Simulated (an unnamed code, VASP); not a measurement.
# ZrO2 (Cubic zirconia): VASP beside the unnamed code, part 2 of 3

Wanted: the spread between two codes on one cell, functional and k mesh. The cell is taken from a series of runs on this material, whose earlier steps may have relaxed, scaled, displaced or heated it; both programs get it as it stands.

VASP 6.6.1 and the unnamed code.

So far: Set-up; VASP: zone-centre phonons, LDA, pair 1.

### Step 2. VASP: zone-centre phonons, LDA, pair 1 (continued)

Level of this step: LDA; plane waves and PAW (O, Zr_sv) (VASP).

Numbers of over 12 decimals in the logs are rounded to 6 here.

Parts of OUTCAR (step 2):

```text
ion  position               nearest neighbor table
   1  0.248  0.248  0.248-   3 2.15   3 2.15   3 2.15   3 2.21
   2  0.752  0.752  0.752-   3 2.15   3 2.15   3 2.15   3 2.21
   3  0.000  0.000  0.000-   2 2.15   2 2.15   2 2.15   1 2.15   1 2.15   1 2.15   2 2.21   1 2.21

  LATTYP: Found a trigonal (rhomboedric) cell.
 ALAT       =     3.5906074067
 COS(alpha) =     0.5294745135

 Subroutine GETGRP returns: Found 12 space group operations
 (whereof 12 operations were pure point group operations)

The static configuration has the point symmetry D_3d.

 Found     65 irreducible k-points:

   k-points           NKPTS =     65   k-points in BZ     NKDIM =     65   number of bands    NBANDS=     18

   dimension x,y,z NGX =    30 NGY =   30 NGZ =   30
   dimension x,y,z NGXF=    60 NGYF=   60 NGZF=   60

   ENCUT  =  600.0 eV  44.10 Ry    6.64 a.u.   7.17  7.17  7.17*2*pi/ulx,y,z

   NELECT =      24.0000    total number of electrons

 k-points in reciprocal lattice and weights: Automatic mesh
   0.00000000  0.00000000  0.00000000       0.002
   0.12500000  0.00000000  0.00000000       0.012
   0.25000000  0.00000000  0.00000000       0.012
   0.37500000  0.00000000 -0.00000000       0.012
   0.50000000  0.00000000  0.00000000       0.006
   0.12500000  0.12500000 -0.00000000       0.012
   0.25000000  0.12500000 -0.00000000       0.023
   0.37500000  0.12500000 -0.00000000       0.023
   0.50000000  0.12500000 -0.00000000       0.023
[...]
-0.37500000  0.50000000  0.37500000       0.012
   0.50000000  0.50000000  0.50000000       0.002

 average (electrostatic) potential at core
       1 -67.1009       2 -67.1009       3 -74.7574

  Total        1.0148504      1.0148504      1.0148504     -0.4585234     -0.4585234     -0.4585234
  in kB       52.0238992     52.0238992     52.0238992    -23.5051148    -23.5051148    -23.5051148
  external PRESSURE =      52.0238992 kB  Pullay stress =       0.0000000 kB

  energy-cutoff  :      600.00
  volume of cell :       31.25
      direct lattice vectors                 reciprocal lattice vectors
     0.075410693  2.538382829  2.538382829    -0.205978105  0.200035420  0.200035420
     2.538382829  0.075410693  2.538382829     0.200035420 -0.205978105  0.200035420
     2.538382829  2.538382829  0.075410693     0.200035420  0.200035420 -0.205978105

 POSITION                                       TOTAL-FORCE (eV/Angst)
 -----------------------------------------------------------------------------------
      1.27677      1.27677      1.27677        -0.005778     -0.005778     -0.005778
      3.87540      3.87540      3.87540         0.005778      0.005778      0.005778
      0.00000      0.00000      0.00000        -0.000000      0.000000     -0.000000
 -----------------------------------------------------------------------------------
    total drift:                                0.000000      0.000000      0.000000

 MACROSCOPIC STATIC DIELECTRIC TENSOR (including local field effects in DFT)
 ------------------------------------------------------
           5.807269    -0.050543    -0.050543
          -0.050543     5.807269    -0.050543
          -0.050543    -0.050543     5.807269
 ------------------------------------------------------

 PIEZOELECTRIC TENSOR (including local field effects)  for field in x, y, z        (C/m^2)
          XX          YY          ZZ          XY          YZ          ZX
  --------------------------------------------------------------------------------
  x     0.00000     0.00000     0.00000     0.00000     0.00000     0.00000
  y     0.00000     0.00000     0.00000     0.00000     0.00000     0.00000
  z     0.00000     0.00000     0.00000     0.00000     0.00000     0.00000

 BORN EFFECTIVE CHARGES (including local field effects) (in |e|, cummulative output)
 ---------------------------------------------------------------------------------
 ion    1
    1    -2.87174     0.04065     0.04065
    2     0.04065    -2.87174     0.04065
    3     0.04065     0.04065    -2.87174
 ion    2
    1    -2.87174     0.04065     0.04065
    2     0.04065    -2.87174     0.04065
    3     0.04065     0.04065    -2.87174
 ion    3
    1     5.74349    -0.08129    -0.08129
    2    -0.08129     5.74349    -0.08129
    3    -0.08129    -0.08129     5.74349

 Eigenvectors and eigenvalues of the dynamical matrix
 ----------------------------------------------------

   1 f  =   18.006176 THz   113.136138 2PiTHz  600.621366 cm-1    74.467525 meV
             X         Y         Z           dx          dy          dz
      1.276775  1.276775  1.276775    -0.476741    0.520396   -0.043655
      3.875401  3.875401  3.875401     0.476741   -0.520396    0.043655
      0.000000  0.000000  0.000000     0.000000   -0.000000   -0.000000

   2 f  =   18.006176 THz   113.136138 2PiTHz  600.621366 cm-1    74.467525 meV
             X         Y         Z           dx          dy          dz
      1.276775  1.276775  1.276775     0.325655    0.250042   -0.575697
      3.875401  3.875401  3.875401    -0.325655   -0.250042    0.575697
      0.000000  0.000000  0.000000     0.000000   -0.000000    0.000000

   3 f  =   17.725612 THz   111.373302 2PiTHz  591.262760 cm-1    73.307206 meV
             X         Y         Z           dx          dy          dz
      1.276775  1.276775  1.276775    -0.408248   -0.408248   -0.408248
      3.875401  3.875401  3.875401     0.408248    0.408248    0.408248
      0.000000  0.000000  0.000000    -0.000000    0.000000    0.000000

   4 f  =    9.007136 THz    56.593506 2PiTHz  300.445722 cm-1    37.250505 meV
             X         Y         Z           dx          dy          dz
      1.276775  1.276775  1.276775    -0.248352   -0.248352    0.496704
      3.875401  3.875401  3.875401    -0.248352   -0.248352    0.496704
      0.000000  0.000000  0.000000     0.208109    0.208109   -0.416218

   5 f  =    9.007136 THz    56.593506 2PiTHz  300.445722 cm-1    37.250505 meV
             X         Y         Z           dx          dy          dz
      1.276775  1.276775  1.276775     0.430158   -0.430158    0.000000
      3.875401  3.875401  3.875401     0.430158   -0.430158    0.000000
      0.000000  0.000000  0.000000    -0.360455    0.360455   -0.000000

   6 f  =    7.773090 THz    48.839767 2PiTHz  259.282386 cm-1    32.146904 meV
             X         Y         Z           dx          dy          dz
      1.276775  1.276775  1.276775    -0.351371   -0.351371   -0.351371
      3.875401  3.875401  3.875401    -0.351371   -0.351371   -0.351371
      0.000000  0.000000  0.000000     0.293956    0.293956    0.293956

   7 f/i=    0.001704 THz     0.010708 2PiTHz    0.056848 cm-1     0.007048 meV
             X         Y         Z           dx          dy          dz
      1.276775  1.276775  1.276775    -0.284768    0.206761    0.078007
      3.875401  3.875401  3.875401    -0.284768    0.206761    0.078007
      0.000000  0.000000  0.000000    -0.679670    0.493487    0.186183

   8 f/i=    0.001704 THz     0.010708 2PiTHz    0.056848 cm-1     0.007048 meV
             X         Y         Z           dx          dy          dz
      1.276775  1.276775  1.276775    -0.074336   -0.209448    0.283784
      3.875401  3.875401  3.875401    -0.074336   -0.209448    0.283784
      0.000000  0.000000  0.000000    -0.177422   -0.499901    0.677322

   9 f/i=    0.004065 THz     0.025542 2PiTHz    0.135597 cm-1     0.016812 meV
             X         Y         Z           dx          dy          dz
      1.276775  1.276775  1.276775     0.207859    0.207859    0.207859
      3.875401  3.875401  3.875401     0.207859    0.207859    0.207859
      0.000000  0.000000  0.000000     0.496913    0.496913    0.496913

 MACROSCOPIC STATIC DIELECTRIC TENSOR IONIC CONTRIBUTION
 ------------------------------------------------------
          26.920442     1.949943     1.949943
           1.949943    26.920442     1.949943
           1.949943     1.949943    26.920442
 ------------------------------------------------------

 ELASTIC MODULI CONTR FROM IONIC RELAXATION (kBar)
 Direction    XX          YY          ZZ          XY          YZ          ZX
 --------------------------------------------------------------------------------
 XX         -16.6478    -16.0525    -16.0525     40.7178     23.2838     40.3282
 YY         -16.0525    -16.6478    -16.0525     40.3282     40.7178     23.2838
 ZZ         -16.0525    -16.0525    -16.6478     23.2838     40.3282     40.7178
 XY          40.7178     40.3282     23.2838   -407.3905     92.0636     92.0636
 YZ          23.2838     40.7178     40.3282     92.0636   -407.3905     92.0636
 ZX          40.3282     23.2838     40.7178     92.0636     92.0636   -407.3905
 --------------------------------------------------------------------------------

 PIEZOELECTRIC TENSOR IONIC CONTR  for field in x, y, z        (C/m^2)
          XX          YY          ZZ          XY          YZ          ZX
  --------------------------------------------------------------------------------
  x    -0.00000    -0.00000    -0.00000     0.00000    -0.00000     0.00000
  y     0.00000    -0.00000    -0.00000    -0.00000     0.00000    -0.00000
  z    -0.00000    -0.00000    -0.00000     0.00000     0.00000     0.00000
```

### Step 3. The unnamed code: zone-centre phonons, LDA, pair 1

The unnamed code runs on its PAW soft_1 files.

The same cell, functional (in two slightly different forms) and mesh now go to the unnamed code, which takes its cutoff from its data sets.

input.yaml reads:

```yaml
crystal:
  lattice:
    - [0.0754106934, 2.5383828293, 2.5383828293]
    - [2.5383828293, 0.0754106934, 2.5383828293]
    - [2.5383828293, 2.5383828293, 0.0754106934]
  atoms:
    - { symbol: O, position: [0.2478127417, 0.2478127417, 0.2478127417] }
    - { symbol: O, position: [0.7521872583, 0.7521872583, 0.7521872583] }
    - { symbol: Zr, position: [0.0, 0.0, 0.0] }
kpoints:
  mp_grid: { grid: [8, 8, 8] }
hamiltonian:
  xc: lda
  pseudopotentials: { kind: paw, paw: { folder: soft_1 }, xc_functional: pbe }
scf:
  occupations: { method: fixed }
output:
  eigenvalues: true
phonons:
  method: dfpt
  dielectric: true
  rigid_motions: translations
```

On the command line:

```console
dft run input.yaml --threads 4 --pin off --max-ram 10240MiB --backend cpu --events-out ev --progress --plain --runs-dir out
```

Output:

```text
Engine: dft, x86_64-unknown-linux-gnu
Pseudopotentials: kind: paw
Pseudopotential: O, paw, valence charge 6, recommended cutoff 420 eV (normal), soft_1/O.paw
Pseudopotential: Zr, paw, valence charge 12, recommended cutoff 420 eV (normal), soft_1/Zr.paw
Functional definition: SPW92
  exchange = slater_x
  correlation = pw_c
Crystal: 3 atoms, lattice volume = 31.254 Å³
Basis set: ecut = 420 eV, 603 PW (Γ), exchange–correlation on 50×50×50 points (8 copies of the dense FFT grid, shifted against one another)
Bands: 16, of which v1, the nominal top of the filled ones, is band 12 counted from 1 (11 counted from 0)
Symmetry: 12 space group operations
k-points: 150 of 512 (irreducible under 2 space group operations, time reversal used)
Non-local potential: O, projectors of the file, l = 0: 2, l = 1: 2, l = 2: 1
Non-local potential: Zr, projectors of the file, l = 0: 3, l = 1: 2, l = 2: 2, l = 3: 1
PAW form: soft (Blöchl's): semilocal exchange-correlation on the pseudo side does not see the compensation charge
PAW frozen core: O, regenerated for the run's functional, and the local potential with it (the file was generated under x = pbe(κ = 0.804, μ = 0.219515), c = pbe(β = 0.066725))
PAW frozen core: Zr, regenerated for the run's functional, and the local potential with it (the file was generated under x = pbe(κ = 0.804, μ = 0.219515), c = pbe(β = 0.066725))
PAW one-centre angular grid: O, 110 points (default); XC on 64 Gauss nodes
PAW one-centre angular grid: Zr, 590 points (default); XC on 64 Gauss nodes
Initial density: superposition of atomic densities (chi_scale 0.1, normalization cell, long waves kept (reshape's long-wave potential 0.00 eV rms))
Initial wavefunctions: pseudopotential atomic-orbital guess
Functional: x = slater, c = lda
SCF iter   1: F=—  HF=-5193.742040 eV  |F-HF|=—  |Δ(HF+E_count)|=         —  Δρ=5.78e-2  dr2=9.76e-1  ethr=3.10e-3  ⟨swp⟩=4.0  Hψ=10669  notcnv=0  defer=298
preconditioner: auto → none  [insulator: Δε(μ)=3.811 eV  Ē_g=17.721 eV  n_scr=14 (ndim 8)  ℏωp=31.2 eV  f_vac=0.000  ε∞_Penn≈4.1]
SCF iter   2: F=—  HF=-5193.580814 eV  |F-HF|=—  |Δ(HF+E_count)|=   1.61e-1  Δρ=3.67e-2  dr2=2.25e-1  ethr=3.10e-3  ⟨swp⟩=2.6  Hψ=4874  notcnv=0  defer=300
SCF iter   3: F=—  HF=-5193.570715 eV  |F-HF|=—  |Δ(HF+E_count)|=   1.01e-2  Δρ=1.76e-2  dr2=1.07e-1  ethr=9.38e-4  ⟨swp⟩=2.0  Hψ=3876  notcnv=0  defer=300
SCF iter   4: F=—  HF=-5193.552086 eV  |F-HF|=—  |Δ(HF+E_count)|=   1.86e-2  Δρ=2.80e-3  dr2=1.15e-3  ethr=4.47e-4  ⟨swp⟩=2.0  Hψ=3644  notcnv=0  defer=300
SCF iter   5: F=—  HF=-5193.552549 eV  |F-HF|=—  |Δ(HF+E_count)|=   4.63e-4  Δρ=3.35e-4  dr2=1.94e-5  ethr=4.78e-6  ⟨swp⟩=2.0  Hψ=4655  notcnv=0  defer=300
SCF iter   6: F=—  HF=-5193.552554 eV  |F-HF|=—  |Δ(HF+E_count)|=   4.96e-6  Δρ=9.02e-5  dr2=2.88e-6  ethr=8.06e-8  ⟨swp⟩=2.0  Hψ=4088  notcnv=0  defer=23
SCF iter   7: F=—  HF=-5193.552552 eV  |F-HF|=—  |Δ(HF+E_count)|=   1.66e-6  Δρ=2.08e-5  dr2=1.63e-7  ethr=1.20e-8  ⟨swp⟩=3.0  Hψ=4450  notcnv=0  defer=1
SCF iter   8: F=—  HF=-5193.552552 eV  |F-HF|=—  |Δ(HF+E_count)|=   8.42e-8  Δρ=2.16e-6  dr2=1.55e-9  ethr=6.78e-10  ⟨swp⟩=2.7  Hψ=4298  notcnv=0  defer=1
SCF iter   9: F=-5193.552552 eV  HF=-5193.552552 eV  |F-HF|=2.73e-12  |Δ(HF+E_count)|=  1.42e-10  Δρ=1.32e-7  dr2=4.58e-12  ethr=1.00e-12  ⟨swp⟩=7.9  Hψ=14157  notcnv=0
SCF 1 converged in 9 iterations: F = -5193.552552 eV  dr2 = 4.58e-12
  greatest PAW one-centre occupation: 0.994 electrons in one spin orbital (limit 2), on the Zr atom at site 2 (counted from 0), in its partial waves of l = 0
NSCF: frozen V_eff on 5 k-points
DFPT response loops at Γ: preconditioner auto → none (the input reference at scf.mixing.eps_inf says where Resta's filter doesn't serve); β = 0.50; Broyden in place of MSR1
── the response to a field inside a basis, on 8×8×8 k-points: an SCF that follows is theirs, and a resumed run solves both again ──
Bands: 13, of which v1, the nominal top of the filled ones, is band 12 counted from 1 (11 counted from 0)
k-points: 60 of 512
Initial density: handed on by an earlier stage of this run
Initial wavefunctions: pseudopotential atomic-orbital guess (no wavefunctions were taken with the density)
Eigensolver: Dense (60 Hₖ)
SCF iter   1: F=—  HF=-5193.555657 eV  |F-HF|=—  |Δ(HF+E_count)|=         —  Δρ=7.08e-4  dr2=2.32e-5  ethr=1.00e-1
preconditioner: auto → none  [insulator: Δε(μ)=3.585 eV  Ē_g=15.747 eV  n_scr=14 (ndim 8)  ℏωp=31.2 eV  f_vac=0.016  ε∞_Penn≈4.9]
SCF iter   2: F=—  HF=-5193.555652 eV  |F-HF|=—  |Δ(HF+E_count)|=   5.19e-6  Δρ=3.14e-4  dr2=8.57e-6  ethr=9.68e-8
SCF iter   3: F=—  HF=-5193.555651 eV  |F-HF|=—  |Δ(HF+E_count)|=   5.07e-7  Δρ=1.77e-4  dr2=3.71e-6  ethr=3.57e-8
SCF iter   4: F=-5193.555650 eV  HF=-5193.555650 eV  |F-HF|=2.98e-9  |Δ(HF+E_count)|=   9.09e-7  Δρ=1.45e-5  dr2=1.94e-8  ethr=1.55e-8
SCF 1 converged in 4 iterations: F = -5193.555650 eV  dr2 = 1.94e-8
DFPT response loops at Γ: mixed as the last ones told, above
SCF converged after 9 iterations
Free energy (F): -5193.552552 eV
Harris-Foulkes:  -5193.552552 eV  (|F-HF|=2.73e-12)
Internal energy: -5193.552552 eV  (E = F + TS)
E sigma→0 (E₀):  -5193.552552 eV
Fermi energy:    12.617274 eV
--- Per-component energies (eV) ---
  E_band       = -47.834206
  E_kinetic    = 657.904628
  E_local      = -1074.216469  (includes V_loc(G=0)·N_el)
  E_nonlocal   = 184.720747
  E_hartree    = 368.694296
  E_xc         = -297.603096
  E_vxc        = -367.727018  (∫ρ·V_xc dr)
  E_paw        = -3162.140996  (= ΣΔE_a)
  E_vpaw       = -185.906240  (= ΣTr[D̂ρ^β])
  E_aug_tail   = 0.001579  (compensation charges beyond the density's cutoff)
  E_ewald      = -1871.477485
  E_core_change = 0.564243  (= ΣΔE_core)
  E_smearing   = -0.000000  (= −TS)
  E_closure    = 0.000000  (closes the sum)
  Σ components = -5193.552552   (vs F -5193.552552, Δ=0.00e0)
--- Band table (eV; the first three rows and the last of 150) ---
  k-point 0: bands = [... 8 lower, 7.0883, 12.0237, 12.0237, 12.1300, 16.0185, 16.0185, 19.3972, 22.4791]
  k-point 1: bands = [... 8 lower, 7.5533, 11.6354, 11.7256, 11.7930, 16.3378, 16.3796, 19.8631, 22.1436]
  k-point 2: bands = [... 8 lower, 8.6442, 10.8793, 11.2054, 11.2531, 16.7603, 16.9251, 19.7392, 21.7267]
  k-point 149: bands = [... 8 lower, 9.9040, 10.1301, 10.8859, 10.8859, 16.6613, 16.6613, 18.7802, 21.5120]
--- Phonons (Γ-DFPT): 2 representative perturbations + reference, on 150 of 512 k-points (Σ response iterations 6) ---
  k mesh reduced under 2 symmetry operations, with k and −k counted as one. Each operation leaves every solved perturbation unchanged. A smaller set is not considered because the run solves the response to a homogeneous field
  ASR residual: 1.920e-5 → 0.000e0 eV/Å²; symmetrization residual: 1.510e-6 eV/Å²
  ASR residual per site (eV/Å²): 1.92e-5 1.92e-5 1.71e-5
  Γ frequencies (cm⁻¹): 0.00 0.00 0.00 252.65 293.43 293.43 588.49 597.15 597.15
  ε∞ (high-frequency dielectric tensor):
        5.795580    -0.049413    -0.049413
       -0.049413     5.795580    -0.049413
       -0.049413    -0.049413     5.795580
  ε⁰ (static dielectric tensor: ions relaxed, cell fixed):
       34.081119     2.036543     2.036543
        2.036543    34.081119     2.036543
        2.036543     2.036543    34.081119
  ε⁰ − ε∞ (ionic part):
       28.285538     2.085956     2.085956
        2.085956    28.285538     2.085956
        2.085956     2.085956    28.285538
  softest optical mode at Γ: 252.65 cm⁻¹; the repairs (sum rule, projections) moved no ω² at Γ by more than (0.83 cm⁻¹)²
  Born effective charges Z* (e; rows j = field, columns β = displacement):
    site 0:
        -2.87251    0.04041    0.04041
         0.04041   -2.87251    0.04041
         0.04041    0.04041   -2.87251
    site 1:
        -2.87251    0.04041    0.04041
         0.04041   -2.87251    0.04041
         0.04041    0.04041   -2.87251
    site 2:
         5.74503   -0.08082   -0.08082
        -0.08082    5.74503   -0.08082
        -0.08082   -0.08082    5.74503
  Z* charge neutrality: 8.134e-4 e pre-enforcement
  solved inside a basis spanned on kpoints, on 8×8×8 k-points, its susceptibility summed on 12×12×12: ε∞ is read to err by 1.5e-2, Z* by 1.9e-2 e (field_mesh: kpoints solves on kpoints); Z* is corrected for what the basis lacks
  optical modes at Γ without the LO–TO term, one row a degenerate level:
      ω (cm⁻¹)  modes    IR ((D/Å)²/amu)
        252.65      1            30.3610
        293.43      2            66.1104
        588.49      1             0.0000
        597.15      2             0.0000
  optical modes at Γ + LO–TO along q̂ = [1.0000, 0.0000, 0.0000]:
      ω (cm⁻¹)  modes    IR ((D/Å)²/amu)
        265.64      1            31.1429
        293.43      1            33.0552
[...]
optical modes at Γ + LO–TO along q̂ = [0.0000, 1.0000, 0.0000]:
      ω (cm⁻¹)  modes    IR ((D/Å)²/amu)
[...]
588.49      1             0.0000
        597.15      2             0.0000
        676.76      1            32.2734
  optical modes at Γ + LO–TO along q̂ = [0.0000, 0.0000, 1.0000]:
      ω (cm⁻¹)  modes    IR ((D/Å)²/amu)
        265.64      1            31.1429
        293.43      1            33.0552
        588.49      1             0.0000
        597.15      2             0.0000
        676.76      1            32.2734
```

Run time: 54 s. Hardware: 4 threads of Intel Xeon at 2.50GHz (Skylake/Cascade Lake), shared host; peak memory 0.59 GiB.

### Step 4. Comparison

Known differences besides the potentials themselves: the two LDA forms differ slightly; fixed occupations in the unnamed code, narrow Gaussian smearing in VASP; VASP's response is taken on the typed mesh, the unnamed code refines its own for the field response alone; the cutoff is 420 eV in the unnamed code and 600 eV in VASP; VASP's log shows a relativistic correction to its local exchange, the unnamed code's none. Total energies have different zeros and are not compared.

Both answers:

```csv
quantity,unnamed code,VASP,difference
ε∞ xx,5.80,5.81,-0.20 %
ε∞ yy,5.80,5.81,-0.20 %
ε∞ zz,5.80,5.81,-0.20 %
Born charge of O1 (mean of the diagonal) (e),-2.87,-2.87,0.00
Born charge of Zr3 (mean of the diagonal) (e),5.75,5.74,0.00
optical mode 1 (cm⁻¹),252.7,259.3,-2.56 %
optical mode 2 to 3 (cm⁻¹),293.4,300.4,-2.34 %
optical mode 4 (cm⁻¹),588.5,591.3,-0.47 %
optical mode 5 to 6 (cm⁻¹),597.1,600.6,-0.58 %
```

Modes are paired by rising frequency, not by their patterns, so a pair may set unlike modes beside each other; they are those without the splitting of longitudinal modes.

[end of part 2 of 3]

[Lines on the potential files, build, host, timing and source positions are cut from VASP's logs without a mark.]

[Logs are printed without paths, hosts, clocks, repeated set-up lines and the standing remarks that a program may print on its own settings, such as how far it seeks lower states.]

[Hosts, paths, dates, database ids (printed as entryN), source tags and the programs' standing remarks are cut or masked in the printed files.]

[VASP runs that did not converge can be left out without a line of their own.]
